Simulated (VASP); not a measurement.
# HfOs (Fm-3m) in VASP: single point with r2SCAN

Aim: the single point of HfOs with r2SCAN.

Program: VASP 6.6.1. These are calculated values, not measurements. Logs are shortened: lines on timing, memory, paths and dates and some standing lists are left out, and cuts for length are marked.

### Step 1. Starting point

Symmetry: Fm-3m, No. 225, cubic system. The conventional cell has a = 5.142 Å, b = 5.142 Å, c = 5.142 Å, α = 90.00°, β = 90.00°, γ = 90.00°. Around Hf (site symmetry m-3m) lie 6 Os at 2.57 Å. Around Os (site symmetry m-3m) lie 6 Hf at 2.57 Å.

### Step 2. Single point, r2SCAN

Input file POSCAR:

```
HfOs
1.0
    3.4277280049      0.8569320012      0.8569320012
    0.8569320012      3.4277280049      0.8569320012
    0.8569320012      0.8569320012      3.4277280049
Hf Os
1 1
Direct
    0.0000000000      0.0000000000      0.0000000000
    0.5000000000      0.5000000000      0.5000000000
```

Input file INCAR.step1:

```
SYSTEM = HfOs
  ALGO = Normal
  EDIFF = 1E-4
  ENCUT = 520
  GGA = PE
  ISMEAR = 0
  LASPH = .TRUE.
  LCHARG = .FALSE.
  LREAL = .FALSE.
  LWAVE = .TRUE.
  NBANDS = 16
  NELM = 80
  PREC = Accurate
  SIGMA = 0.15
```

Input file INCAR.step2:

```
SYSTEM = HfOs
  ALGO = Normal
  EDIFF = 1E-7
  ENCUT = 520
  ISIF = 2
  ISMEAR = 0
  ISTART = 1
  LASPH = .TRUE.
  LCHARG = .TRUE.
  LELF = .TRUE.
  LMIXTAU = .TRUE.
  LREAL = .FALSE.
  LVHAR = .TRUE.
  LWAVE = .FALSE.
  METAGGA = R2SCAN
  NBANDS = 16
  NELM = 80
  PREC = Accurate
  SIGMA = 0.15
```

Input file KPOINTS:

```
k-points
0
G
  16 16 16
  0 0 0
```

Potentials or basis: VASP PAW PBE potentials, release 64 (Hf_pv, Os).

Started as:

```
cat potpaw_PBE.64/Hf_pv/POTCAR potpaw_PBE.64/Os/POTCAR > POTCAR
cp INCAR.step1 INCAR
mpirun -np 1 vasp_std > vasp.out
cp INCAR.step2 INCAR
mpirun -np 1 vasp_std > vasp.out
```

OUTCAR:

```text
SYSTEM = HfOs
   EDIFF = 1E-7
   ENCUT = 520
   ISIF = 2
   ISMEAR = 0
   ISTART = 1
   LASPH = .TRUE.
   LREAL = .FALSE.
   METAGGA = R2SCAN
   NELM = 80
   PREC = Accurate

 ion  position               nearest neighbor table
   1  0.000  0.000  0.000-   2 2.57   2 2.57   2 2.57   2 2.57   2 2.57   2 2.57
   2  0.500  0.500  0.500-   1 2.57   1 2.57   1 2.57   1 2.57   1 2.57   1 2.57

  LATTYP: Found a face centered cubic cell.
 ALAT       =     5.1415920073

  Lattice vectors:

 A1 = (   3.4277280049,   0.8569320012,   0.8569320012)
 A2 = (   0.8569320012,   3.4277280049,   0.8569320012)
 A3 = (   0.8569320012,   0.8569320012,   3.4277280049)

Analysis of symmetry for initial positions (statically):
=====================================================================
 Subroutine PRICEL returns:
 Original cell was already a primitive cell.

 Routine SETGRP: Setting up the symmetry group for a
 face centered cubic supercell.

 Subroutine GETGRP returns: Found 48 space group operations
 (whereof 48 operations were pure point group operations)
 out of a pool of 48 trial point group operations.

The static configuration has the point symmetry O_h .

Analysis of symmetry for dynamics (positions and initial velocities):
=====================================================================
 Subroutine PRICEL returns:
 Original cell was already a primitive cell.

 Routine SETGRP: Setting up the symmetry group for a
 face centered cubic supercell.

 Subroutine GETGRP returns: Found 48 space group operations
 (whereof 48 operations were pure point group operations)
 out of a pool of 48 trial point group operations.

The dynamic configuration has the point symmetry O_h .

 Subroutine INISYM returns: Found 48 space group operations
 (whereof 48 operations are pure point group operations),
 and found     1 'primitive' translations

----------------------------------------------------------------------------------------

                                     Primitive cell

  volume of cell :      33.9807

  direct lattice vectors                    reciprocal lattice vectors
     3.427728005  0.856932001  0.856932001     0.324153815 -0.064830763 -0.064830763
     0.856932001  3.427728005  0.856932001    -0.064830763  0.324153815 -0.064830763
     0.856932001  0.856932001  3.427728005    -0.064830763 -0.064830763  0.324153815

  length of vectors
     3.635654574  3.635654574  3.635654574     0.336870527  0.336870527  0.336870527

  position of ions in fractional coordinates (direct lattice)
     0.000000000  0.000000000  0.000000000
     0.500000000  0.500000000  0.500000000

  ion indices of the primitive-cell ions
   primitive index   ion index
                 1           1
                 2           2

----------------------------------------------------------------------------------------

 KPOINTS: k-points

Automatic generation of k-mesh.
 Grid dimensions read from file:
 generate k-points for:   16   16   16

 Generating k-lattice:

  Cartesian coordinates                     Fractional coordinates (reciprocal lattice)
     0.020259613 -0.004051923 -0.004051923     0.062500000  0.000000000  0.000000000
    -0.004051923  0.020259613 -0.004051923     0.000000000  0.062500000  0.000000000
    -0.004051923 -0.004051923  0.020259613     0.000000000  0.000000000  0.062500000

  Length of vectors
     0.021054408  0.021054408  0.021054408

  Shift w.r.t. Gamma in fractional coordinates (k-lattice)
     0.000000000  0.000000000  0.000000000

 Subroutine IBZKPT returns following result:
 ===========================================

 Found    145 irreducible k-points:

 Following reciprocal coordinates:
            Coordinates               Weight
  0.000000  0.000000  0.000000      1.000000
  0.062500  0.000000  0.000000      8.000000
  0.125000  0.000000  0.000000      8.000000
  0.187500 -0.000000 -0.000000      8.000000
  0.250000  0.000000  0.000000      8.000000
  0.312500  0.000000  0.000000      8.000000
[... 16 lines left out ...]
 -0.125000  0.062500 -0.000000     24.000000
 -0.062500  0.062500  0.000000     12.000000
 [... further k-points ...]
   k-points           NKPTS =    145   k-points in BZ     NKDIM =    145   number of bands    NBANDS=     16
   number of dos      NEDOS =    301   number of ions     NIONS =      2
   total plane-waves  NPLWV =  21952
   dimension x,y,z NGX =    28 NGY =   28 NGZ =   28
   dimension x,y,z NGXF=    56 NGYF=   56 NGZF=   56
   ions per type =               1   1
   NGX,Y,Z   is equivalent  to a cutoff of  12.80, 12.80, 12.80 a.u.
   NGXF,Y,Z  is equivalent  to a cutoff of  25.61, 25.61, 25.61 a.u.
 SYSTEM =  HfOs
   PREC   = accura    normal or accurate (medium, high low for compatibility)
   ISTART =      1    job   : 0-new  1-cont  2-samecut
   ICHARG =      0    charge: 1-file 2-atom 10-const
   ISPIN  =      1    spin polarized calculation?
   LNONCOLLINEAR =      F non collinear calculations
   LSORBIT =      F    spin-orbit coupling
   LASPH  =      T    aspherical Exc in radial PAW
   ENCUT  =  520.0 eV  38.22 Ry    6.18 a.u.   6.76  6.76  6.76*2*pi/ulx,y,z
   NELM   =     80;   NELMIN=  2; NELMDL=  0     # of ELM steps
   EDIFF  = 0.1E-06   stopping-criterion for ELM
   LREAL  =      F    real-space projection
   EDIFFG = 0.1E-05   stopping-criterion for IOM
   NSW    =      0    number of steps for IOM
   IBRION =     -1    ionic relax: 0-MD 1-quasi-New 2-CG
   NFREE  =      0    steps in history (QN), initial steepest desc. (CG)
   ISIF   =      2    stress and relaxation
   ISYM   =      2    0-nonsym 1-usesym 2-fastsym
   POTIM  = 0.5000    time-step for ionic-motion
   TEBEG  =    0.0;   TEEND  =   0.0 temperature during run
   PSTRESS=    0.0 pullay stress
   NELECT =      18.0000    total number of electrons
   NUPDOWN=      -1.0000    fix difference up-down
   EMIN   =  10.00;   EMAX   =-10.00  energy-range for DOS
   EFERMI =   0.00;   METHOD = LEGACY
   ISMEAR =     0;   SIGMA  =   0.15  broadening in eV -4-tet -1-fermi 0-gaus
   EFERMI_NEDOS =   21; number of points for ismear=-14 and -15
   IALGO  =     38    algorithm
   IMIX   =      4    mixing-type and parameters
     AMIX     =   0.40;   BMIX     =  1.00
     AMIX_MAG =   1.60;   BMIX_MAG =  1.00
  volume/ion in A,a.u.               =      16.99       114.66
  Fermi-wavevector in a.u.,A,eV,Ry     =   1.324610  2.503150 23.872671  1.754592
  Thomas-Fermi vector in A             =   2.454132
   LORBIT       =      0    0 simple, 1 ext, 2 COOP (PROOUT), +10 PAW based schemes
   METAGGA = R2SCAN    functional components
   LHFCALC =     F    Hartree Fock is set to
   AEXX    =    0.0000 exact exchange contribution
   IVDW    =     0    specifies the selected vdW correction
   LEPSILON=     F    determine dielectric tensor
   LRPA    =     F    only Hartree local field effects (RPA)
 non-spin polarized calculation
 Gauss-broadening in eV      SIGMA  =   0.15
  energy-cutoff  :      520.00
  volume of cell :       33.98
 maximum number of plane-waves:       941
   NGX = 13   NGY = 13   NGZ = 13

 number of electron      18.0000001 magnetization

 Free energy of the ion-electron system (eV)
  ---------------------------------------------------
  ext. energy  EPLUGINS =         0.00000000
  ---------------------------------------------------
  free energy    TOTEN  =       -97.25610737 eV

  energy without entropy =      -97.23964370  energy(sigma->0) =      -97.24787554

 E-fermi :   6.2792     XC(G=0): -13.6270

 val. band max:        6.2681044721   @ k =  -0.4375   0.4375   0.0000
 cond. band min:       6.2810840629   @ k =  -0.4375   0.4375   0.1250
 fundamental gap:      0.0129795907
 Fermi energy:         6.2792032540

 k-point     1 :       0.0000    0.0000    0.0000
  band No.  band energies     occupation
      1     -24.6386      2.00000
      2     -24.6386      2.00000
      3     -24.6386      2.00000
      4      -2.1633      2.00000
      5       2.0387      2.00000
      6       2.0387      2.00000
[... 8 lines left out ...]
     15      16.3652      0.00000
     16      18.9850      0.00000

 k-point     2 :       0.0625    0.0000    0.0000
  band No.  band energies     occupation
      1     -24.6499      2.00000
      2     -24.6425      2.00000
      3     -24.6425      2.00000
      4      -2.0506      2.00000
      5       2.1099      2.00000
      6       2.1099      2.00000
[... 8 lines left out ...]
     15      15.8109      0.00000
     16      18.9862      0.00000

 k-point     3 :       0.1250    0.0000    0.0000
  band No.  band energies     occupation
      1     -24.6820      2.00000
      2     -24.6537      2.00000
      3     -24.6537      2.00000
      4      -1.7177      2.00000
      5       2.3210      2.00000
      6       2.3210      2.00000
[... 8 lines left out ...]
     15      15.6131      0.00000
     16      18.3919      0.00000

 k-point     4 :       0.1875   -0.0000   -0.0000
  band No.  band energies     occupation
      1     -24.7295      2.00000
      2     -24.6704      2.00000
      3     -24.6704      2.00000
      4      -1.1812      2.00000
      5       2.4684      2.00000
      6       2.6636      2.00000
[... 8 lines left out ...]
     15      16.5152      0.00000
     16      17.0707      0.00000
[... 324 lines left out ...]
 k-point    22 :      -0.1875    0.0625    0.0000
  band No.  band energies     occupation
      1     -24.7551      2.00000
      2     -24.6838      2.00000
      3     -24.6716      2.00000
      4      -0.8901      2.00000
      5       2.4093      2.00000
      6       2.6981      2.00000
[... 8 lines left out ...]
     15      17.0323      0.00000
     16      17.0410      0.00000

 k-point    23 :      -0.1250    0.0625   -0.0000
  band No.  band energies     occupation
      1     -24.7068      2.00000
      2     -24.6654      2.00000
      3     -24.6550      2.00000
      4      -1.4733      2.00000
      5       2.3689      2.00000
      6       2.3910      2.00000
[... 8 lines left out ...]
     15      16.0646      0.00000
     16      18.4838      0.00000

 k-point    24 :      -0.0625    0.0625    0.0000
  band No.  band energies     occupation
      1     -24.6698      2.00000
      2     -24.6509      2.00000
      3     -24.6448      2.00000
      4      -1.8669      2.00000
      5       2.1696      2.00000
      6       2.2861      2.00000
[... 8 lines left out ...]
     15      15.5719      0.00000
     16      18.9849      0.00000

 [... further k-points ...]

------------------------ aborting loop because EDIFF is reached ----------------------------------------

  FORCE on cell =-STRESS in cart. coord.  units (eV):
  Direction    XX          YY          ZZ          XY          YZ          ZX
  --------------------------------------------------------------------------------------
  -------------------------------------------------------------------------------------
  Total        5.7366338      5.7366338      5.7366338     -0.0000000     -0.0000000     -0.0000000
  in kB      270.4798193    270.4798193    270.4798193     -0.0000000     -0.0000000     -0.0000000
  external PRESSURE =     270.4798193 kB  Pullay stress =       0.0000000 kB

 VOLUME and BASIS-vectors are now :
 -----------------------------------------------------------------------------
  energy-cutoff  :      520.00
  volume of cell :       33.98
      direct lattice vectors                 reciprocal lattice vectors
     3.427728005  0.856932001  0.856932001     0.324153815 -0.064830763 -0.064830763
     0.856932001  3.427728005  0.856932001    -0.064830763  0.324153815 -0.064830763
     0.856932001  0.856932001  3.427728005    -0.064830763 -0.064830763  0.324153815

 POSITION                                       TOTAL-FORCE (eV/Angst)
 -----------------------------------------------------------------------------------
      0.00000      0.00000      0.00000        -0.000000      0.000000     -0.000000
      2.57080      2.57080      2.57080         0.000000     -0.000000      0.000000
 -----------------------------------------------------------------------------------
    total drift:                                0.000000      0.000000      0.000000

  FREE ENERGIE OF THE ION-ELECTRON SYSTEM (eV)
  ---------------------------------------------------
  free  energy   TOTEN  =       -97.2561073729 eV

  energy  without entropy=      -97.2396436987  energy(sigma->0) =      -97.24787554
```

Wall time 4.5 min (1 thread of Intel Xeon Platinum 8488C (Sapphire Rapids), shared host); peak memory 0.23 GiB.

What came out:

* Free energy: -97.2561 eV
* Pressure: 27.0 GPa
* Band gap on the k mesh: none (metal or under the smearing width)

Levels at points of the mesh, in eV from the Fermi level:
```
           k point  band 7  band 8  band 9  band 10  band 11  band 12
(0.00, 0.00, 0.00)   -3.82   -3.82   -3.82     6.76     6.76     6.76
(0.50, 0.00, 0.00)   -1.63   -0.27   -0.27     0.87     0.87     1.07
(0.50, 0.50, 0.00)   -2.49    0.12    0.12     0.15     5.24     5.24
```

Caveat: so large a pressure means that the cell lies far from this level's equilibrium, or that cutoff or potentials fall short; the potentials were made for another functional, which shifts forces and pressure.
